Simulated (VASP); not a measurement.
# BaPtO3 (P1) in VASP: notebook

Runs on BaPtO3. Level: PBEsol. Tasks: single point.

Everything below comes from runs of VASP 6.6.1. Logs are shortened: lines on timing, memory, paths and dates and some standing lists are left out, and cuts for length are marked.

### Step 1. The cell of the first run

The typed cell holds 5 atoms: a = 4.114 Å, b = 4.169 Å, c = 4.123 Å, α = 89.92°, β = 90.19°, γ = 89.97°.

### Step 2. Single point, PBEsol

Contents of INCAR:

```
SYSTEM = BaPtO3
PREC = Accurate
ENCUT = 700
EDIFF = 1E-6
ISMEAR = -1
SIGMA = 0.15
LREAL = .FALSE.
LASPH = .TRUE.
NELM = 120
ALGO = Normal
ISIF = 2
LWAVE = .FALSE.
LCHARG = .TRUE.
GGA = PS
LELF = .TRUE.
LVHAR = .TRUE.
NBANDS = 31
GGA_COMPAT = .FALSE.
```

Contents of KPOINTS:

```
Automatic mesh
0
G
  4 4 4
  0 0 0
```

Contents of POSCAR:

```
BaPtO3
1.0
    4.1135300000      0.0011900000     -0.0069200000
    0.0011900000      4.1691800000      0.0028800000
   -0.0069200000      0.0028800000      4.1228900000
Ba Pt O
1 1 3
Direct
    0.0066700000      0.9949100000      0.0156100000
    0.4962900000      0.4963000000      0.4877900000
    0.4981955046      0.5036796517      0.9871420404
    0.5146500000      0.0039700000      0.5092900000
    0.9904700000      0.5049200000      0.5045800000
```

Potentials or basis: VASP PAW PBE potentials, release 64 (Ba_sv, Pt_sv_GW, O).

On the command line:

```
$ cat potpaw_PBE.64/Ba_sv/POTCAR potpaw_PBE.64/Pt_sv_GW/POTCAR potpaw_PBE.64/O/POTCAR > POTCAR
$ mpirun -np 1 vasp_std > vasp.out
```

OUTCAR:

```text
SYSTEM = BaPtO3
   PREC = Accurate
   ENCUT = 700
   EDIFF = 1E-6
   ISMEAR = -1
   LREAL = .FALSE.
   LASPH = .TRUE.
   NELM = 120
   ISIF = 2
   GGA = PS

 ion  position               nearest neighbor table
   1  0.007  0.995  0.016-   5 2.87   4 2.88   3 2.88   4 2.90   4 2.91   3 2.93   5 2.93   3 2.93
                             5 2.94   4 2.96   3 2.98   5 2.99   2 3.48   2 3.49   2 3.54   2 3.55
   2  0.496  0.496  0.488-   5 2.03   4 2.06   3 2.06   3 2.06   5 2.08   4 2.12   1 3.48   1 3.49
                             1 3.54   1 3.55   1 3.63   1 3.63   1 3.67   1 3.67
   3  0.498  0.504  0.987-   2 2.06   2 2.06   1 2.88   1 2.93   1 2.93   1 2.98
   4  0.515  0.004  0.509-   2 2.06   2 2.12   1 2.88   1 2.90   1 2.91   1 2.96
   5  0.990  0.505  0.505-   2 2.03   2 2.08   1 2.87   1 2.93   1 2.94   1 2.99

  LATTYP: Found a triclinic cell.
 ALAT       =     4.1135359927
 B/A-ratio  =     1.4242191827
 C/A-ratio  =     1.0022756141
 COS(alpha) =     0.0013711704
 COS(beta)  =     0.0033604752
 COS(gamma) =     0.7025472798

  Lattice vectors:

 A1 = (  -4.1135300000,  -0.0011900000,   0.0069200000)
 A2 = (  -4.1147200000,  -4.1703700000,   0.0040400000)
 A3 = (  -0.0069200000,   0.0028800000,   4.1228900000)

Analysis of symmetry for initial positions (statically):
=====================================================================
 Subroutine PRICEL returns:
 Original cell was already a primitive cell.

 Routine SETGRP: Setting up the symmetry group for a
 triclinic supercell.

 Subroutine GETGRP returns: Found  1 space group operations
 (whereof  1 operations were pure point group operations)
 out of a pool of  2 trial point group operations.

The static configuration has the point symmetry C_1 .

Analysis of symmetry for dynamics (positions and initial velocities):
=====================================================================
 Subroutine PRICEL returns:
 Original cell was already a primitive cell.

 Routine SETGRP: Setting up the symmetry group for a
 triclinic supercell.

 Subroutine GETGRP returns: Found  1 space group operations
 (whereof  1 operations were pure point group operations)
 out of a pool of  2 trial point group operations.

The dynamic configuration has the point symmetry C_1 .

 Subroutine INISYM returns: Found  1 space group operations
 (whereof  1 operations are pure point group operations),
 and found     1 'primitive' translations

----------------------------------------------------------------------------------------

                                     Primitive cell

  volume of cell :      70.7075

  direct lattice vectors                    reciprocal lattice vectors
     4.113530000  0.001190000 -0.006920000     0.243100915 -0.000069670  0.000408078
     0.001190000  4.169180000  0.002880000    -0.000069670  0.239855455 -0.000167665
    -0.006920000  0.002880000  4.122890000     0.000408078 -0.000167665  0.242549112

  length of vectors
     4.113535993  4.169181165  4.122896813     0.243101267  0.239855524  0.242549513

  position of ions in fractional coordinates (direct lattice)
     0.006670000  0.994910000  0.015610000
     0.496290000  0.496300000  0.487790000
     0.498195505  0.503679652  0.987142040
     0.514650000  0.003970000  0.509290000
     0.990470000  0.504920000  0.504580000

  ion indices of the primitive-cell ions
   primitive index   ion index
                 1           1
                 2           2
                 3           3
                 4           4
                 5           5

----------------------------------------------------------------------------------------

 KPOINTS: Automatic mesh

Automatic generation of k-mesh.
 Grid dimensions read from file:
 generate k-points for:    4    4    4

 Generating k-lattice:

  Cartesian coordinates                     Fractional coordinates (reciprocal lattice)
     0.060775229 -0.000017417  0.000102019     0.250000000 -0.000000000  0.000000000
    -0.000017417  0.059963864 -0.000041916     0.000000000  0.250000000  0.000000000
     0.000102019 -0.000041916  0.060637278     0.000000000 -0.000000000  0.250000000

  Length of vectors
     0.060775317  0.059963881  0.060637378

  Shift w.r.t. Gamma in fractional coordinates (k-lattice)
     0.000000000  0.000000000  0.000000000

 Subroutine IBZKPT returns following result:
 ===========================================

 Found     36 irreducible k-points:

 Following reciprocal coordinates:
            Coordinates               Weight
  0.000000  0.000000  0.000000      1.000000
  0.250000  0.000000  0.000000      2.000000
  0.500000  0.000000  0.000000      1.000000
 -0.000000  0.250000  0.000000      2.000000
  0.250000  0.250000  0.000000      2.000000
  0.500000  0.250000  0.000000      2.000000
[... 16 lines left out ...]
 -0.000000 -0.250000  0.250000      2.000000
  0.250000 -0.250000  0.250000      2.000000
 [... further k-points ...]
   k-points           NKPTS =     36   k-points in BZ     NKDIM =     36   number of bands    NBANDS=     31
   number of dos      NEDOS =    301   number of ions     NIONS =      5
   total plane-waves  NPLWV =  46656
   dimension x,y,z NGX =    36 NGY =   36 NGZ =   36
   dimension x,y,z NGXF=    72 NGYF=   72 NGZF=   72
   ions per type =               1   1   3
   NGX,Y,Z   is equivalent  to a cutoff of  14.55, 14.35, 14.52 a.u.
   NGXF,Y,Z  is equivalent  to a cutoff of  29.10, 28.71, 29.03 a.u.
 SYSTEM =  BaPtO3
   PREC   = accura    normal or accurate (medium, high low for compatibility)
   ISTART =      0    job   : 0-new  1-cont  2-samecut
   ICHARG =      2    charge: 1-file 2-atom 10-const
   ISPIN  =      1    spin polarized calculation?
   LNONCOLLINEAR =      F non collinear calculations
   LSORBIT =      F    spin-orbit coupling
   LASPH  =      T    aspherical Exc in radial PAW
   ENCUT  =  700.0 eV  51.45 Ry    7.17 a.u.   8.87  8.99  8.89*2*pi/ulx,y,z
   NELM   =    120;   NELMIN=  2; NELMDL= -5     # of ELM steps
   EDIFF  = 0.1E-05   stopping-criterion for ELM
   LREAL  =      F    real-space projection
[... 7 lines left out ...]
   TEBEG  =    0.0;   TEEND  =   0.0 temperature during run
   PSTRESS=    0.0 pullay stress
   NELECT =      46.0000    total number of electrons
   NUPDOWN=      -1.0000    fix difference up-down
   EMIN   =  10.00;   EMAX   =-10.00  energy-range for DOS
   EFERMI =   0.00;   METHOD = LEGACY
   ISMEAR =    -1;   SIGMA  =   0.15  broadening in eV -4-tet -1-fermi 0-gaus
   EFERMI_NEDOS =   21; number of points for ismear=-14 and -15
   IALGO  =     38    algorithm
   IMIX   =      4    mixing-type and parameters
     AMIX     =   0.40;   BMIX     =  1.00
     AMIX_MAG =   1.60;   BMIX_MAG =  1.00
  volume/ion in A,a.u.               =      14.14        95.43
  Fermi-wavevector in a.u.,A,eV,Ry     =   1.418531  2.680635 27.378064  2.012231
  Thomas-Fermi vector in A             =   2.539647
   LORBIT       =      0    0 simple, 1 ext, 2 COOP (PROOUT), +10 PAW based schemes
   GGA     = PS    functional components
   LHFCALC =     F    Hartree Fock is set to
   AEXX    =    0.0000 exact exchange contribution
   IVDW    =     0    specifies the selected vdW correction
   LEPSILON=     F    determine dielectric tensor
   LRPA    =     F    only Hartree local field effects (RPA)
 non-spin polarized calculation
  energy-cutoff  :      700.00
  volume of cell :       70.71
 maximum number of plane-waves:      3010
   NGX = 17   NGY = 17   NGZ = 17

 number of electron      45.9999998 magnetization

 Free energy of the ion-electron system (eV)
  ---------------------------------------------------
  ext. energy  EPLUGINS =         0.00000000
  ---------------------------------------------------
  free energy    TOTEN  =       -31.82374859 eV

  energy without entropy =      -31.51520685  energy(sigma->0) =      -31.66947772

 E-fermi :   4.0722     XC(G=0): -11.4395

 val. band max:        4.0705678410   @ k =   0.2500   0.2500   0.5000
 cond. band min:       4.0771204632   @ k =   0.5000   0.5000   0.2500
 fundamental gap:      0.0065526222
 Fermi energy:         4.0722000973

 k-point     1 :       0.0000    0.0000    0.0000
  band No.  band energies     occupation
      1     -95.4206      2.00000
      2     -49.4826      2.00000
      3     -49.4689      2.00000
      4     -49.4229      2.00000
      5     -21.7315      2.00000
      6     -14.1036      2.00000
[... 23 lines left out ...]
     30      11.2655      0.00000
     31      11.3199      0.00000

 k-point     2 :       0.2500    0.0000    0.0000
  band No.  band energies     occupation
      1     -95.4206      2.00000
      2     -49.4841      2.00000
      3     -49.4688      2.00000
      4     -49.4228      2.00000
      5     -21.6928      2.00000
      6     -14.0558      2.00000
[... 23 lines left out ...]
     30      11.6972      0.00000
     31      11.7847      0.00000

 k-point     3 :       0.5000    0.0000    0.0000
  band No.  band energies     occupation
      1     -95.4205      2.00000
      2     -49.4855      2.00000
      3     -49.4688      2.00000
      4     -49.4228      2.00000
      5     -21.6532      2.00000
      6     -14.0921      2.00000
[... 23 lines left out ...]
     30      12.0357      0.00000
     31      12.4116      0.00000

 k-point     4 :      -0.0000    0.2500    0.0000
  band No.  band energies     occupation
      1     -95.4206      2.00000
      2     -49.4826      2.00000
      3     -49.4688      2.00000
      4     -49.4241      2.00000
      5     -21.6962      2.00000
      6     -14.1272      2.00000
[... 635 lines left out ...]
     30      12.3237      0.00000
     31      14.0074      0.00000

 k-point    23 :      -0.0000   -0.2500    0.2500
  band No.  band energies     occupation
      1     -95.4206      2.00000
      2     -49.4826      2.00000
      3     -49.4702      2.00000
      4     -49.4240      2.00000
      5     -21.6631      2.00000
      6     -13.9941      2.00000
[... 23 lines left out ...]
     30      11.8482      0.00000
     31      11.9097      0.00000

 k-point    24 :       0.2500   -0.2500    0.2500
  band No.  band energies     occupation
      1     -95.4205      2.00000
      2     -49.4840      2.00000
      3     -49.4702      2.00000
      4     -49.4239      2.00000
      5     -21.6333      2.00000
      6     -13.7800      2.00000
[... 23 lines left out ...]
     30      11.7302      0.00000
     31      12.6187      0.00000

 [... further k-points ...]

------------------------ aborting loop because EDIFF is reached ----------------------------------------

  FORCE on cell =-STRESS in cart. coord.  units (eV):
  Direction    XX          YY          ZZ          XY          YZ          ZX
  --------------------------------------------------------------------------------------
  -------------------------------------------------------------------------------------
  Total       -2.4646351     -2.5857348     -2.5727299     -0.0392581     -0.0794853      0.0916616
  in kB      -55.8467130    -58.5907395    -58.2960574     -0.8895581     -1.8010746      2.0769815
  external PRESSURE =     -57.5778366 kB  Pullay stress =       0.0000000 kB

 VOLUME and BASIS-vectors are now :
 -----------------------------------------------------------------------------
  energy-cutoff  :      700.00
  volume of cell :       70.71
      direct lattice vectors                 reciprocal lattice vectors
     4.113530000  0.001190000 -0.006920000     0.243100915 -0.000069670  0.000408078
     0.001190000  4.169180000  0.002880000    -0.000069670  0.239855455 -0.000167665
    -0.006920000  0.002880000  4.122890000     0.000408078 -0.000167665  0.242549112

 POSITION                                       TOTAL-FORCE (eV/Angst)
 -----------------------------------------------------------------------------------
      0.02851      4.14801      0.06718        -0.119753      0.047655     -0.320132
      2.03872      2.07116      2.00910        -0.104430      0.331666      0.364144
      2.04311      2.10337      4.06788        -0.053485     -0.029969      0.261317
      2.11351      0.01863      2.09620        -0.173599     -0.314689     -0.171898
      4.07144      2.10773      2.07493         0.451267     -0.034662     -0.133431
 -----------------------------------------------------------------------------------
    total drift:                               -0.000116     -0.000145      0.000006

  FREE ENERGIE OF THE ION-ELECTRON SYSTEM (eV)
  ---------------------------------------------------
  free  energy   TOTEN  =       -31.8237485942 eV

  energy  without entropy=      -31.5152068514  energy(sigma->0) =      -31.66947772
```

It took 1.7 min on 1 thread of AMD EPYC 7R43 (Zen 3), shared host; peak memory 0.25 GiB.

Results:

```yaml
Free_energy: -31.8237 eV
Pressure: -5.8 GPa
Largest_force: 0.503 eV/Å
Band_gap_on_the_k_mesh: zero (bands 23 and 24 overlap by 1.47 eV)
```

Forces on the atoms (eV/Å):
```
Ba  -0.120  0.048 -0.320
Pt  -0.104  0.332  0.364
O   -0.053 -0.030  0.261
O   -0.174 -0.315 -0.172
O    0.451 -0.035 -0.133
```

Caveat: the k points lie up to 0.38 Å⁻¹ apart, too coarse for converged energies and pressures of a metal; the PAW data sets were made with another functional, which shifts forces and pressure a little; spin-orbit coupling is left out, which moves the levels of the heavy elements.

### Step 3. Single point, PBEsol

Contents of INCAR:

```
PREC = Accurate
ENCUT = 700
EDIFF = 1E-6
ISMEAR = -1
SIGMA = 0.15
LREAL = F
LASPH = T
NELM = 120
ALGO = Normal
ISIF = 2
LWAVE = F
LCHARG = F
GGA = PS
NBANDS = 31
GGA_COMPAT = F
```

Contents of KPOINTS:

```
regular mesh
0
Gamma
  4 4 4
```

POSCAR: that of step 2 with these lines changed.

```diff
@@ -10,3 +10,3 @@
     0.4962900000      0.4963000000      0.4877900000
-    0.4981955046      0.5036796517      0.9871420404
+    0.4957644954      0.5036803483      0.9871379596
     0.5146500000      0.0039700000      0.5092900000
```

Potentials or basis: VASP PAW PBE potentials, release 64 (Ba_sv, Pt_sv_GW, O).

On the command line:

```
$ cat potpaw_PBE.64/Ba_sv/POTCAR potpaw_PBE.64/Pt_sv_GW/POTCAR potpaw_PBE.64/O/POTCAR > POTCAR
$ mpirun -np 1 vasp_std > vasp.out
```

Run time: 52 s. Hardware: 1 thread of Intel Xeon 6975P-C (Granite Rapids), shared host; peak memory 0.29 GiB.

The run converged. Its results:

| Property | Result |
| --- | --- |
| Free energy | -31.8242 eV |
| Pressure | -5.8 GPa |
| Largest force | 0.505 eV/Å |
| Band gap on the k mesh | zero (bands 23 and 24 overlap by 1.47 eV) |

Forces on the atoms (eV/Å):
```
Ba  -0.122  0.048 -0.320
Pt  -0.111  0.332  0.365
O   -0.033 -0.031  0.261
O   -0.171 -0.315 -0.172
O    0.438 -0.035 -0.133
```

Stress tensor (GPa, compression positive):
```
-5.58 -0.10  0.22
-0.10 -5.85 -0.18
 0.22 -0.18 -5.84
```

Levels at points of the mesh, in eV from the Fermi level:
| k point | band 20 | band 21 | band 22 | band 23 | band 24 | band 25 | band 26 | band 27 | band 28 | band 29 |
| --- | --- | --- | --- | --- | --- | --- | --- | --- | --- | --- |
| (0.00, 0.00, 0.00) | -1.99 | -1.64 | -1.48 | -1.45 | -1.06 | -0.97 | 3.89 | 3.99 | 4.09 | 7.18 |
| (0.50, 0.00, 0.00) | -2.11 | -1.95 | -1.09 | -0.09 | -0.06 | 1.30 | 5.84 | 6.16 | 6.92 | 7.80 |
| (0.00, 0.50, 0.00) | -2.10 | -2.03 | -1.10 | -0.16 | -0.11 | 1.33 | 5.67 | 6.10 | 7.00 | 7.53 |
| (0.50, 0.50, 0.00) | -1.12 | -0.33 | -0.25 | -0.11 | -0.08 | 4.50 | 6.23 | 6.76 | 8.27 | 8.39 |
| (0.00, 0.00, 0.50) | -2.08 | -1.99 | -1.08 | -0.08 | -0.06 | 1.33 | 5.82 | 6.14 | 6.93 | 7.87 |
| (0.50, 0.00, 0.50) | -1.13 | -0.24 | -0.23 | -0.13 | -0.06 | 4.67 | 6.32 | 6.84 | 8.16 | 8.25 |
| (0.00, 0.50, 0.50) | -1.12 | -0.34 | -0.24 | -0.10 | -0.03 | 4.48 | 6.25 | 6.71 | 8.25 | 8.39 |
| (0.50, 0.50, 0.50) | -1.04 | 0.36 | 0.40 | 0.41 | 4.35 | 4.64 | 5.23 | 5.24 | 5.32 | 8.76 |

Caveat: the k points lie up to 0.38 Å⁻¹ apart, too coarse for converged energies and pressures of a metal; the PAW data sets were made with another functional, which shifts forces and pressure a little; spin-orbit coupling is left out, which moves the levels of the heavy elements.
